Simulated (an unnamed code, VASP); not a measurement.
# Cross-check of PmTe between VASP and the unnamed code

One calculation is typed for both programs; each brings its own data sets and cutoff. How far apart do they land? The cell is invented: As first built, before any earlier steps moved the atoms (in the runner's words): it takes the PmS structure with some of its atoms replaced by other elements, volume scaled by an estimate. It may not be a known or stable phase. The cell is taken from a series of VASP runs on this material, whose earlier steps may have relaxed, scaled or displaced it; both programs get it as it stands. Other levels of theory on this material are compared in a session of their own.

Method: plane waves, with VASP 6.6.1 beside it; band structure at LDA and band structure at PBE, spin-orbit coupling, in the unnamed code.

In doubt: a part-filled 4f shell, where there is one, can sit in one of many states, so energies may not be the lowest and differences between runs may mislead; derivatives with an open 4f shell can jump between states, which bears on forces and vibrations.

### 1. Set-up

It takes space group Fm-3m (No. 225, cubic). Conventional cell: a = 6.455 Å, b = 6.455 Å, c = 6.455 Å, α = 90.00°, β = 90.00°, γ = 90.00°. Nearest to Pm lie 6 Te at 3.23 Å. Te has 6 Pm at 3.23 Å nearest. As first built, before any earlier steps moved the atoms (in the runner's words): sites of the PmS structure (space group 225) filled with other elements, volume scaled by an estimate. Farther neighbours and most contacts between anions are not listed.

As a file:

```cif
data_structure
_symmetry_space_group_name_H-M 'P 1'
_symmetry_Int_Tables_number 1
_cell_length_a 4.5644
_cell_length_b 4.5644
_cell_length_c 4.5644
_cell_angle_alpha 60.000
_cell_angle_beta 60.000
_cell_angle_gamma 60.000
_cell_volume 67.24
loop_
_atom_site_label
_atom_site_type_symbol
_atom_site_fract_x
_atom_site_fract_y
_atom_site_fract_z
_atom_site_occupancy
Pm1 Pm 0.00000 0.00000 0.00000 1
Te2 Te 0.50000 0.50000 0.50000 1
```

### 2. VASP: band structure, LDA

With cell and atoms fixed, the geometry can't cause a difference; cores, projectors, grids and the points listed under the comparison can.

Lines of VASP's logs that name or quote its potential files are left out.

INCAR

```
SYSTEM = PmTe
PREC = Accurate
ENCUT = 450
EDIFF = 1E-06
NELM = 100
ISMEAR = 0
SIGMA = 0.02
LREAL = .FALSE.
ALGO = Normal
GGA = CA
ISPIN = 2
MAGMOM = 4 0
LMAXMIX = 6
LORBIT = 11
LWAVE = .FALSE.
LCHARG = .FALSE.
KPAR = 4
```

POSCAR

```
PmTe
1.0
    0.0000000000      3.2275217430      3.2275217430
    3.2275217430      0.0000000000      3.2275217430
    3.2275217430      3.2275217430      0.0000000000
Pm Te
1 1
Direct
    0.0000000000      0.0000000000      0.0000000000
    0.5000000000      0.5000000000      0.5000000000
```

KPOINTS

```
Automatic mesh
0
Gamma
4 4 4
0 0 0
```

KPOINTS_OPT

```
Line mode
16
Line-mode
Reciprocal
  0.00000000   0.00000000   0.00000000 GAMMA
  0.50000000   0.00000000   0.50000000 X

  0.50000000   0.00000000   0.50000000 X
  0.50000000   0.25000000   0.75000000 W

  0.50000000   0.25000000   0.75000000 W
  0.37500000   0.37500000   0.75000000 K

  0.37500000   0.37500000   0.75000000 K
  0.00000000   0.00000000   0.00000000 GAMMA

  0.00000000   0.00000000   0.00000000 GAMMA
  0.50000000   0.50000000   0.50000000 L

  0.50000000   0.50000000   0.50000000 L
  0.62500000   0.25000000   0.62500000 U

  0.62500000   0.25000000   0.62500000 U
  0.50000000   0.25000000   0.75000000 W

  0.50000000   0.25000000   0.75000000 W
  0.50000000   0.50000000   0.50000000 L

  0.50000000   0.50000000   0.50000000 L
  0.37500000   0.37500000   0.75000000 K

  0.62500000   0.25000000   0.62500000 U
  0.50000000   0.00000000   0.50000000 X
```

PAW data sets: Pm and Te (PBE family, release 64).

The run is started by

```bash
$ mpirun -np 4 vasp_std
```

Numbers of over 12 decimals in the logs are rounded to 6 here.

The log of the run:

```text
[banner, memory and clock lines left out]
running    4 mpi-ranks, on    1 nodes
 distrk:  each k-point on    1 cores,    4 groups
 distr:  one band on    1 cores,    1 groups

 POSCAR found type information on POSCAR PmTe
 POSCAR found :  2 types and       2 ions
|                                                                             |
|               ----> ADVICE to this user running VASP <----                  |
|                                                                             |
|     You enforced a specific xc type in the INCAR file but a different       |
|     [... a line on the potential file left out ...]
|     I HOPE YOU KNOW WHAT YOU ARE DOING!                                     |
|                                                                             |

 LDA part: xc-table for (Slater(with rela. corr.)+CA(PZ))
 , standard interpolation
 POSCAR, INCAR and KPOINTS ok, starting setup
 FFT: planning ... GRIDC
 FFT: planning ... GRID_SOFT
 FFT: planning ... GRID
 WAVECAR not read
 entering main loop
       N       E                     dE             d eps       ncg     rms          rms(c)
DAV:   1     0.161427744493E+03    0.16143E+03   -0.76515E+03   512   0.149E+03
DAV:   2     0.648250056228E+01   -0.15495E+03   -0.14837E+03   648   0.252E+02
DAV:   3    -0.130791781225E+02   -0.19562E+02   -0.19362E+02   800   0.116E+02
DAV:   4    -0.135966612909E+02   -0.51748E+00   -0.51358E+00   800   0.187E+01
DAV:   5    -0.136693077367E+02   -0.72646E-01   -0.70277E-01   760   0.467E+00    0.277E+01
DAV:   6    -0.158383421486E+02   -0.21690E+01   -0.42455E+00   688   0.235E+01    0.137E+01
DAV:   7    -0.152874096042E+02    0.55093E+00   -0.71275E+00   728   0.273E+01    0.137E+01
DAV:   8    -0.149973596652E+02    0.29005E+00   -0.40369E+00   792   0.161E+01    0.732E+00
DAV:   9    -0.149829142355E+02    0.14445E-01   -0.80263E-01   768   0.605E+00    0.308E+00
DAV:  10    -0.149278519966E+02    0.55062E-01   -0.74206E-02   816   0.189E+00    0.193E+00
DAV:  11    -0.149100929767E+02    0.17759E-01   -0.50160E-01   784   0.191E+00    0.300E+00
DAV:  12    -0.149723109593E+02   -0.62218E-01   -0.10283E-01   808   0.222E+00    0.163E+00
DAV:  13    -0.149526560422E+02    0.19655E-01   -0.13374E-02   912   0.719E-01    0.983E-01
DAV:  14    -0.149504954609E+02    0.21606E-02   -0.68016E-03   816   0.438E-01    0.488E-01
DAV:  15    -0.149499844116E+02    0.51105E-03   -0.28593E-03   808   0.359E-01    0.106E-01
DAV:  16    -0.149500046323E+02   -0.20221E-04   -0.11096E-04   808   0.100E-01    0.333E-02
DAV:  17    -0.149500205041E+02   -0.15872E-04   -0.15868E-05   832   0.363E-02    0.304E-02
DAV:  18    -0.149500267941E+02   -0.62899E-05   -0.47017E-06   464   0.174E-02    0.203E-02
DAV:  19    -0.149500277773E+02   -0.98326E-06   -0.23667E-06   496   0.125E-02
   1 F= -.14950028E+02 E0= -.14948190E+02  d E =-.367644E-02  mag=     4.9018
 Start KPOINTS_OPT (optional k-point list driver)
k-point batch [1-8\160]
       N       E                     dE             ncg
DAV:   1     0.658894363298E+03   -0.88717E+02      512
DAV:   2    -0.587657027723E+03   -0.12466E+04      648
DAV:   3    -0.736128039943E+03   -0.14847E+03      816
DAV:   4    -0.744138203381E+03   -0.80102E+01      840
DAV:   5    -0.744544261985E+03   -0.40606E+00      736
DAV:   6    -0.744574978499E+03   -0.30717E-01      832
DAV:   7    -0.744576104342E+03   -0.11258E-02      744
DAV:   8    -0.744576189870E+03   -0.85528E-04      832
DAV:   9    -0.744576194733E+03   -0.48632E-05      640
DAV:  10    -0.744576194959E+03   -0.22593E-06      504
[...]
k-point batch [153-160\160]
       N       E                     dE             ncg
DAV:   1     0.494019067595E+03   -0.43835E+04      512
DAV:   2    -0.636940015383E+03   -0.11310E+04      728
DAV:   3    -0.769793339246E+03   -0.13285E+03      712
DAV:   4    -0.776064312584E+03   -0.62710E+01      872
DAV:   5    -0.776298490002E+03   -0.23418E+00      688
DAV:   6    -0.776330444564E+03   -0.31955E-01      896
DAV:   7    -0.776334584955E+03   -0.41404E-02      696
DAV:   8    -0.776335490551E+03   -0.90560E-03      832
DAV:   9    -0.776335618199E+03   -0.12765E-03      440
DAV:  10    -0.776335635893E+03   -0.17695E-04      432
DAV:  11    -0.776335637597E+03   -0.17038E-05      376
DAV:  12    -0.776335637860E+03   -0.26280E-06      432
```

From OUTCAR (step 2):

```text
ion  position               nearest neighbor table
   1  0.000  0.000  0.000-   2 3.23   2 3.23   2 3.23   2 3.23   2 3.23   2 3.23
   2  0.500  0.500  0.500-   1 3.23   1 3.23   1 3.23   1 3.23   1 3.23   1 3.23

  LATTYP: Found a face centered cubic cell.
 ALAT       =     6.4550434860

 Subroutine GETGRP returns: Found 48 space group operations
 (whereof 48 operations were pure point group operations)

The static configuration has the point symmetry O_h .

 Found      8 irreducible k-points:

   k-points           NKPTS =      8   k-points in BZ     NKDIM =      8   number of bands    NBANDS=     16

   dimension x,y,z NGX =    32 NGY =   32 NGZ =   32
   dimension x,y,z NGXF=    64 NGYF=   64 NGZF=   64

   ENCUT  =  450.0 eV  33.07 Ry    5.75 a.u.   7.89  7.89  7.89*2*pi/ulx,y,z

   NELECT =      21.0000    total number of electrons

 k-points in reciprocal lattice and weights: Automatic mesh
   0.00000000  0.00000000  0.00000000       0.016
   0.25000000  0.00000000  0.00000000       0.125
   0.50000000  0.00000000  0.00000000       0.062
   0.25000000  0.25000000  0.00000000       0.094
   0.50000000  0.25000000  0.00000000       0.375
  -0.25000000  0.25000000  0.00000000       0.188
   0.50000000  0.50000000  0.00000000       0.047
  -0.25000000  0.50000000  0.25000000       0.094

 average (electrostatic) potential at core
       1 -75.7132       2 -87.9713

 E-fermi :   6.2625

 spin component 1
 k-point     1 :       0.0000    0.0000    0.0000
  band No.  band energies     occupation
    ...
      8       4.2996      1.00000
      9       6.1214      1.00000
     10       6.1214      1.00000
     11       6.1214      1.00000
     12       6.2031      0.99999
     13       6.7241      0.00000
     14       6.7241      0.00000
     15       6.7241      0.00000
     16       6.8185      0.00000

 k-point     2 :       0.2500    0.0000    0.0000
  band No.  band energies     occupation
    ...
      8       3.5027      1.00000
      9       6.0417      1.00000
     10       6.0417      1.00000
     11       6.1049      1.00000
     12       6.1241      1.00000
     13       6.3129      0.00019
     14       6.3129      0.00019
     15       6.3327      0.00000
     16       7.4337      0.00000

 k-point     3 :       0.5000    0.0000    0.0000
  band No.  band energies     occupation
    ...
     10       6.0079      1.00000
     11       6.1226      1.00000
     12       6.1267      1.00000
     13       6.2531      0.74712
     14       6.2531      0.74686
     15       6.3371      0.00000
     16       8.8047      0.00000

 k-point     4 :       0.2500    0.2500    0.0000
  band No.  band energies     occupation
    ...
      8       3.8680      1.00000
      9       5.7895      1.00000
     10       6.0658      1.00000
     11       6.0867      1.00000
     12       6.0867      1.00000
     13       6.2666      0.38680
     14       6.4002      0.00000
     15       6.4351      0.00000
     16       6.4351      0.00000

 k-point     5 :       0.5000    0.2500    0.0000
  band No.  band energies     occupation
    ...
      9       5.9315      1.00000
     10       6.0238      1.00000
     11       6.1202      1.00000
     12       6.1448      1.00000
     13       6.2248      0.99618
     14       6.2916      0.01981
     15       6.3404      0.00000
     16       6.9893      0.00000

 k-point     6 :      -0.2500    0.2500    0.0000
  band No.  band energies     occupation
    ...
     10       6.0242      1.00000
     11       6.1203      1.00000
     12       6.1409      1.00000
     13       6.2480      0.84747
     14       6.2619      0.51788
     15       6.3391      0.00000
     16       8.1275      0.00000

  Total       -1.7121163     -1.7121163     -1.7121163      0.0000000      0.0000000      0.0000000
  in kB      -40.7949409    -40.7949409    -40.7949409      0.0000000      0.0000000      0.0000000
  external PRESSURE =     -40.7949409 kB  Pullay stress =       0.0000000 kB

  energy-cutoff  :      450.00
  volume of cell :       67.24
      direct lattice vectors                 reciprocal lattice vectors
     0.000000000  3.227521743  3.227521743    -0.154917624  0.154917624  0.154917624
     3.227521743  0.000000000  3.227521743     0.154917624 -0.154917624  0.154917624
     3.227521743  3.227521743  0.000000000     0.154917624  0.154917624 -0.154917624

 POSITION                                       TOTAL-FORCE (eV/Angst)
 -----------------------------------------------------------------------------------
      0.00000      0.00000      0.00000         0.000000      0.000000      0.000000
      3.22752      3.22752      3.22752        -0.000000      0.000000     -0.000000
 -----------------------------------------------------------------------------------
    total drift:                                0.000000     -0.000000     -0.000000

  FREE ENERGIE OF THE ION-ELECTRON SYSTEM (eV)
  ---------------------------------------------------
  free  energy   TOTEN  =       -14.9500277773 eV

  energy  without entropy=      -14.9463513335  energy(sigma->0) =      -14.94818956

 total charge
# of ion       s       p       d       f       tot
--------------------------------------------------
    1        1.989   5.532   0.354   4.524  12.399
    2        1.347   2.120   0.021   0.000   3.487
--------------------------------------------------
tot          3.336   7.652   0.375   4.524  15.887

 magnetization (x)
# of ion       s       p       d       f       tot
--------------------------------------------------
    1       -0.010   0.005   0.080   4.486   4.561
    2       -0.006  -0.050   0.011   0.000  -0.045
--------------------------------------------------
tot         -0.016  -0.045   0.091   4.486   4.517

[... 6 further parts left out ...]
```

The PAW data sets were made with PBE, a small mismatch for LDA. At this level the cell is under a tension of 4.1 GPa, so at these settings it is away from equilibrium.

(Continued in part 2 of 2.)

[Lines on the potential files, build, host, timing and source positions are cut from VASP's logs without a mark.]

[Logs are printed without paths, hosts, clocks, repeated set-up lines and the standing remarks that a program may print on its own settings, such as how far it seeks lower states.]

[Hosts, paths, dates, database ids (printed as entryN), source tags and the programs' standing remarks are cut or masked in the printed files.]
